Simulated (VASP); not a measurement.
# EuZn2 (Imma) in VASP: single point with PBEsol

Aim: the single point of EuZn2 with PBEsol.

All numbers are computed with VASP 6.6.1; they aren't measurements. Logs are shortened: lines on timing, memory, paths and dates and some standing lists are left out, and cuts for length are marked.

## (1) The cell of the first run

The structure is orthorhombic, space group Imma (No. 74). Conventional cell: a = 4.552 Å, b = 7.314 Å, c = 7.410 Å, α = 90.00°, β = 90.00°, γ = 90.00°. Eu (site symmetry mm2) has 12 Zn at 3.10 to 3.34 Å and 4 Eu at 3.72 to 3.74 Å within 4.1 Å. Within 3.4 Å of Zn (site symmetry m) lie 4 Zn at 2.60 to 2.72 Å and 6 Eu at 3.10 to 3.34 Å.

## (2) Single point, PBEsol, collinear spin, ferromagnetic start

File INCAR:

```
SYSTEM = EuZn2
PREC     = Accurate       ! precision mode
ENCUT    = 600            ! plane-wave cutoff, eV
EDIFF    = 1E-6           ! SCF threshold, eV
ISMEAR   = 0              ! smearing method
SIGMA    = 0.05           ! smearing width, eV
LREAL    = .False.        ! projectors in reciprocal space
LASPH    = .True.         ! aspherical terms in the spheres
NELM     = 200            ! most SCF steps
ALGO     = Normal         ! electronic algorithm
ISIF     = 2              ! what is computed and relaxed
LWAVE    = .False.        ! write WAVECAR
LCHARG   = .True.         ! write CHGCAR
ISPIN    = 2              ! spin polarisation
MAGMOM   = 7.43 7.43 0 0 0 0 ! initial moments
LORBIT   = 11             ! projections on sites
LMAXMIX  = 6              ! l up to which the mixer works
GGA      = PS             ! functional
LVHAR    = .True.       
NBANDS   = 54             ! bands
GGA_COMPAT= .False.      
KPAR     = 4
```

File KPOINTS:

```
regular mesh
0
Gamma
  8 8 8
  0 0 0
```

File POSCAR:

```
EuZn2
1.0
   -2.2761615742      3.6570692048      3.7047685418
    2.2761615742     -3.6570692048      3.7047685418
    2.2761615742      3.6570692048     -3.7047685418
Eu Zn
2 4
Direct
    0.6982477022      0.4482477022      0.2500000000
    0.3017522978      0.5517522978      0.7500000000
    0.7276453136      0.1638116062      0.5638337074
    0.2723546864      0.8361883938      0.4361662926
    0.0999778987      0.1638116062      0.9361662926
    0.9000221013      0.8361883938      0.0638337074
```

Potentials or basis: VASP PAW PBE potentials, release 64 (Eu, Zn).

Run with:

```console
$ cat potpaw_PBE.64/Eu/POTCAR potpaw_PBE.64/Zn/POTCAR > POTCAR
$ mpirun -np 4 vasp_std > vasp.out
```

OUTCAR:

```text
SYSTEM = EuZn2
   PREC = Accurate
   ENCUT = 600
   EDIFF = 1E-6
   ISMEAR = 0
   LREAL = .False.
   LASPH = .True.
   NELM = 200
   ISIF = 2
   ISPIN = 2
   LORBIT = 11
   GGA = PS

 ion  position               nearest neighbor table
   1  0.698  0.448  0.250-   5 3.10   5 3.10   3 3.10   3 3.10   3 3.12   5 3.12   4 3.18   6 3.18

   2  0.302  0.552  0.750-   6 3.10   6 3.10   4 3.10   4 3.10   4 3.12   6 3.12   3 3.18   5 3.18

   3  0.728  0.164  0.564-   4 2.60   6 2.61   6 2.61   5 2.72   1 3.10   1 3.10   1 3.12   2 3.18

   4  0.272  0.836  0.436-   3 2.60   5 2.61   5 2.61   6 2.72   2 3.10   2 3.10   2 3.12   1 3.18

   5  0.100  0.164  0.936-   6 2.60   4 2.61   4 2.61   3 2.72   1 3.10   1 3.10   1 3.12   2 3.18

   6  0.900  0.836  0.064-   5 2.60   3 2.61   3 2.61   4 2.72   2 3.10   2 3.10   2 3.12   1 3.18

  LATTYP: Found a body centered orthorhombic cell.
 ALAT       =     4.5523231484
 B/A-ratio  =     1.6066826038
 C/A-ratio  =     1.6276386456

  Lattice vectors:

 A1 = (  -2.2761615742,   3.6570692048,   3.7047685418)
 A2 = (   2.2761615742,  -3.6570692048,   3.7047685418)
 A3 = (   2.2761615742,   3.6570692048,  -3.7047685418)

Analysis of symmetry for initial positions (statically):
=====================================================================
 Subroutine PRICEL returns:
 Original cell was already a primitive cell.

 Routine SETGRP: Setting up the symmetry group for a
 body centered orthorhombic supercell.

 Subroutine GETGRP returns: Found  8 space group operations
 (whereof  4 operations were pure point group operations)
 out of a pool of  8 trial point group operations.

The static configuration has the point symmetry C_2h.
 The point group associated with its full space group is D_2h.

Analysis of symmetry for dynamics (positions and initial velocities):
=====================================================================
 Subroutine PRICEL returns:
 Original cell was already a primitive cell.

 Routine SETGRP: Setting up the symmetry group for a
 body centered orthorhombic supercell.

 Subroutine GETGRP returns: Found  8 space group operations
 (whereof  4 operations were pure point group operations)
 out of a pool of  8 trial point group operations.

The dynamic configuration has the point symmetry C_2h.
 The point group associated with its full space group is D_2h.

Analysis of structural, dynamic, and magnetic symmetry:
=====================================================================
 Subroutine PRICEL returns:
 Original cell was already a primitive cell.

 Routine SETGRP: Setting up the symmetry group for a
 body centered orthorhombic supercell.

 Subroutine GETGRP returns: Found  8 space group operations
 (whereof  4 operations were pure point group operations)
 out of a pool of  8 trial point group operations.

The overall configuration has the point symmetry C_2h.
 The point group associated with its full space group is D_2h.

 Subroutine INISYM returns: Found  8 space group operations
 (whereof  4 operations are pure point group operations),
 and found     1 'primitive' translations

----------------------------------------------------------------------------------------

                                     Primitive cell

  volume of cell :     123.3552

  direct lattice vectors                    reciprocal lattice vectors
    -2.276161574  3.657069205  3.704768542     0.000000000  0.136721503  0.134961198
     2.276161574 -3.657069205  3.704768542     0.219668061  0.000000000  0.134961198
     2.276161574  3.657069205 -3.704768542     0.219668061  0.136721503  0.000000000

  length of vectors
     5.681582229  5.681582229  5.681582229     0.192112713  0.257815015  0.258740848

  position of ions in fractional coordinates (direct lattice)
     0.698247702  0.448247702  0.250000000
     0.301752298  0.551752298  0.750000000
     0.727645314  0.163811606  0.563833707
[... 45 lines left out ...]
  0.500000  0.000000  0.000000      2.000000
  0.000000  0.125000  0.000000      4.000000
[... 16 lines left out ...]
  0.125000  0.375000  0.000000      8.000000
  0.250000  0.375000 -0.000000      8.000000
 [... further k-points ...]
   k-points           NKPTS =     95   k-points in BZ     NKDIM =     95   number of bands    NBANDS=     54
   number of dos      NEDOS =    301   number of ions     NIONS =      6
   total plane-waves  NPLWV = 110592
   dimension x,y,z NGX =    48 NGY =   48 NGZ =   48
   dimension x,y,z NGXF=    96 NGYF=   96 NGZF=   96
   ions per type =               2   4
   NGX,Y,Z   is equivalent  to a cutoff of  14.05, 14.05, 14.05 a.u.
   NGXF,Y,Z  is equivalent  to a cutoff of  28.09, 28.09, 28.09 a.u.
 SYSTEM =  EuZn2
   PREC   = accura    normal or accurate (medium, high low for compatibility)
   ISTART =      0    job   : 0-new  1-cont  2-samecut
   ICHARG =      2    charge: 1-file 2-atom 10-const
   ISPIN  =      2    spin polarized calculation?
   LNONCOLLINEAR =      F non collinear calculations
   LSORBIT =      F    spin-orbit coupling
   LASPH  =      T    aspherical Exc in radial PAW
   ENCUT  =  600.0 eV  44.10 Ry    6.64 a.u.  11.35 11.35 11.35*2*pi/ulx,y,z
   NELM   =    200;   NELMIN=  2; NELMDL= -5     # of ELM steps
   EDIFF  = 0.1E-05   stopping-criterion for ELM
   LREAL  =      F    real-space projection
   EDIFFG = 0.1E-04   stopping-criterion for IOM
   NSW    =      0    number of steps for IOM
   IBRION =     -1    ionic relax: 0-MD 1-quasi-New 2-CG
   NFREE  =      0    steps in history (QN), initial steepest desc. (CG)
   ISIF   =      2    stress and relaxation
   ISYM   =      2    0-nonsym 1-usesym 2-fastsym
   POTIM  = 0.5000    time-step for ionic-motion
   TEBEG  =    0.0;   TEEND  =   0.0 temperature during run
   PSTRESS=    0.0 pullay stress
   NELECT =      82.0000    total number of electrons
   NUPDOWN=      -1.0000    fix difference up-down
   EMIN   =  10.00;   EMAX   =-10.00  energy-range for DOS
   EFERMI =   0.00;   METHOD = LEGACY
   ISMEAR =     0;   SIGMA  =   0.05  broadening in eV -4-tet -1-fermi 0-gaus
   EFERMI_NEDOS =   21; number of points for ismear=-14 and -15
   IALGO  =     38    algorithm
   IMIX   =      4    mixing-type and parameters
     AMIX     =   0.40;   BMIX     =  1.00
     AMIX_MAG =   1.60;   BMIX_MAG =  1.00
  volume/ion in A,a.u.               =      20.56       138.74
  Fermi-wavevector in a.u.,A,eV,Ry     =   1.428763  2.699971 27.774457  2.041365
  Thomas-Fermi vector in A             =   2.548790
   LORBIT       =     11    0 simple, 1 ext, 2 COOP (PROOUT), +10 PAW based schemes
   GGA     = PS    functional components
   LHFCALC =     F    Hartree Fock is set to
   AEXX    =    0.0000 exact exchange contribution
   IVDW    =     0    specifies the selected vdW correction
   LEPSILON=     F    determine dielectric tensor
   LRPA    =     F    only Hartree local field effects (RPA)
 spin polarized calculation
 Gauss-broadening in eV      SIGMA  =   0.05
  energy-cutoff  :      600.00
  volume of cell :      123.36
 maximum number of plane-waves:      4137
 NGX is ok and might be reduce to    48
   NGX = 23   NGY = 23   NGZ = 23

 number of electron      82.0000004 magnetization      14.1666266

 Free energy of the ion-electron system (eV)
  ---------------------------------------------------
  ext. energy  EPLUGINS =         0.00000000
  ---------------------------------------------------
  free energy    TOTEN  =       -31.67060747 eV

  energy without entropy =      -31.66219589  energy(sigma->0) =      -31.66640168

 E-fermi :   2.7471     XC(G=0): -10.9635

 val. band max:        2.7452892290   @ k =   0.1250   0.1250   0.1250
 cond. band min:       2.7491733358   @ k =   0.1250   0.0000   0.0000
 fundamental gap:      0.0038841069
 Fermi energy:         2.7470821544

 spin component 1

 k-point     1 :       0.0000    0.0000    0.0000
  band No.  band energies     occupation
      1     -38.5183      1.00000
      2     -38.4771      1.00000
      3     -17.4334      1.00000
      4     -17.4165      1.00000
      5     -17.2633      1.00000
      6     -17.2036      1.00000
[... 1333 lines left out ...]
     52       4.3329      0.00000
     53       5.4689      0.00000

 [... further k-points ...]

 spin component 2

 k-point     1 :       0.0000    0.0000    0.0000
  band No.  band energies     occupation
      1     -35.4918      1.00000
      2     -35.4393      1.00000
      3     -15.2518      1.00000
      4     -15.2459      1.00000
      5     -15.0562      1.00000
      6     -14.9853      1.00000
[... 1333 lines left out ...]
     52       7.1828      0.00000
     53       7.2785      0.00000

 [... further k-points ...]

 [bands above 53 left out]

------------------------ aborting loop because EDIFF is reached ----------------------------------------

  FORCE on cell =-STRESS in cart. coord.  units (eV):
  Direction    XX          YY          ZZ          XY          YZ          ZX
  --------------------------------------------------------------------------------------
  -------------------------------------------------------------------------------------
  Total        0.0050323     -0.0290669      0.0079034      0.0000000     -0.0000000      0.0000000
  in kB        0.0653615     -0.3775305      0.1026526      0.0000000     -0.0000000      0.0000000
  external PRESSURE =      -0.0698388 kB  Pullay stress =       0.0000000 kB

 VOLUME and BASIS-vectors are now :
 -----------------------------------------------------------------------------
  energy-cutoff  :      600.00
  volume of cell :      123.36
      direct lattice vectors                 reciprocal lattice vectors
    -2.276161574  3.657069205  3.704768542     0.000000000  0.136721503  0.134961198
     2.276161574 -3.657069205  3.704768542     0.219668061  0.000000000  0.134961198
     2.276161574  3.657069205 -3.704768542     0.219668061  0.136721503  0.000000000

 POSITION                                       TOTAL-FORCE (eV/Angst)
 -----------------------------------------------------------------------------------
      0.00000      1.82853      3.32131        -0.000000      0.000000     -0.000464
      2.27616      1.82853      0.38346        -0.000000     -0.000000      0.000464
      0.00000      4.12396      1.21377         0.000000     -0.005708      0.003708
      2.27616     -0.46689      2.49100        -0.000000      0.005708     -0.003708
      2.27616      3.19018     -2.49100         0.000000      0.005708      0.003708
     -0.00000      0.46689      6.19577         0.000000     -0.005708     -0.003708
 -----------------------------------------------------------------------------------
    total drift:                                0.000000     -0.000000      0.000000

  FREE ENERGIE OF THE ION-ELECTRON SYSTEM (eV)
  ---------------------------------------------------
  free  energy   TOTEN  =       -31.6706074679 eV

  energy  without entropy=      -31.6621958910  energy(sigma->0) =      -31.66640168

 total charge

# of ion       s       p       d       f       tot
--------------------------------------------------
    1        2.056   5.701   0.411   6.546  14.715
    2        2.056   5.701   0.411   6.546  14.715
    3        0.670   0.456   9.689   0.000  10.815
    4        0.670   0.456   9.689   0.000  10.815
    5        0.670   0.456   9.689   0.000  10.815
    6        0.670   0.456   9.689   0.000  10.815
--------------------------------------------------
tot          6.793  13.226  39.580  13.092  72.691

 magnetization (x)

# of ion       s       p       d       f       tot
--------------------------------------------------
    1       -0.003  -0.085   0.117   6.519   6.548
    2       -0.003  -0.085   0.117   6.519   6.548
    3       -0.014   0.026   0.003   0.000   0.015
    4       -0.014   0.026   0.003   0.000   0.015
    5       -0.014   0.026   0.003   0.000   0.015
    6       -0.014   0.026   0.003   0.000   0.015
--------------------------------------------------
tot         -0.061  -0.067   0.248  13.038  13.158
```

Wall time 9.8 min (4 MPI ranks of Intel Xeon 6975P-C (Granite Rapids), shared host); peak memory 1.2 GiB.

Results:

- Free energy: -31.6706 eV
- Pressure: 0.0 GPa
- Largest force: 0.007 eV/Å
- Net moment: 14.17 μB per cell
- Site moments: Eu +6.55; Zn +0.01 μB
- Valence electrons inside the program's atomic spheres: Eu 14.71; Zn 10.81

Forces on the atoms (eV/Å):
```
Eu   0.000  0.000  0.000
Eu   0.000  0.000  0.000
Zn   0.000 -0.006  0.004
Zn   0.000  0.006 -0.004
Zn   0.000  0.006  0.004
Zn   0.000 -0.006 -0.004
```

Caveat: the PAW data sets were made with another functional, which shifts forces and pressure a little; spin-orbit coupling is left out, which moves the levels of the heavy elements; semilocal functionals describe open f shells poorly, which spoils levels, moments and volumes. The state reached can hang on the start; a lower one may exist.
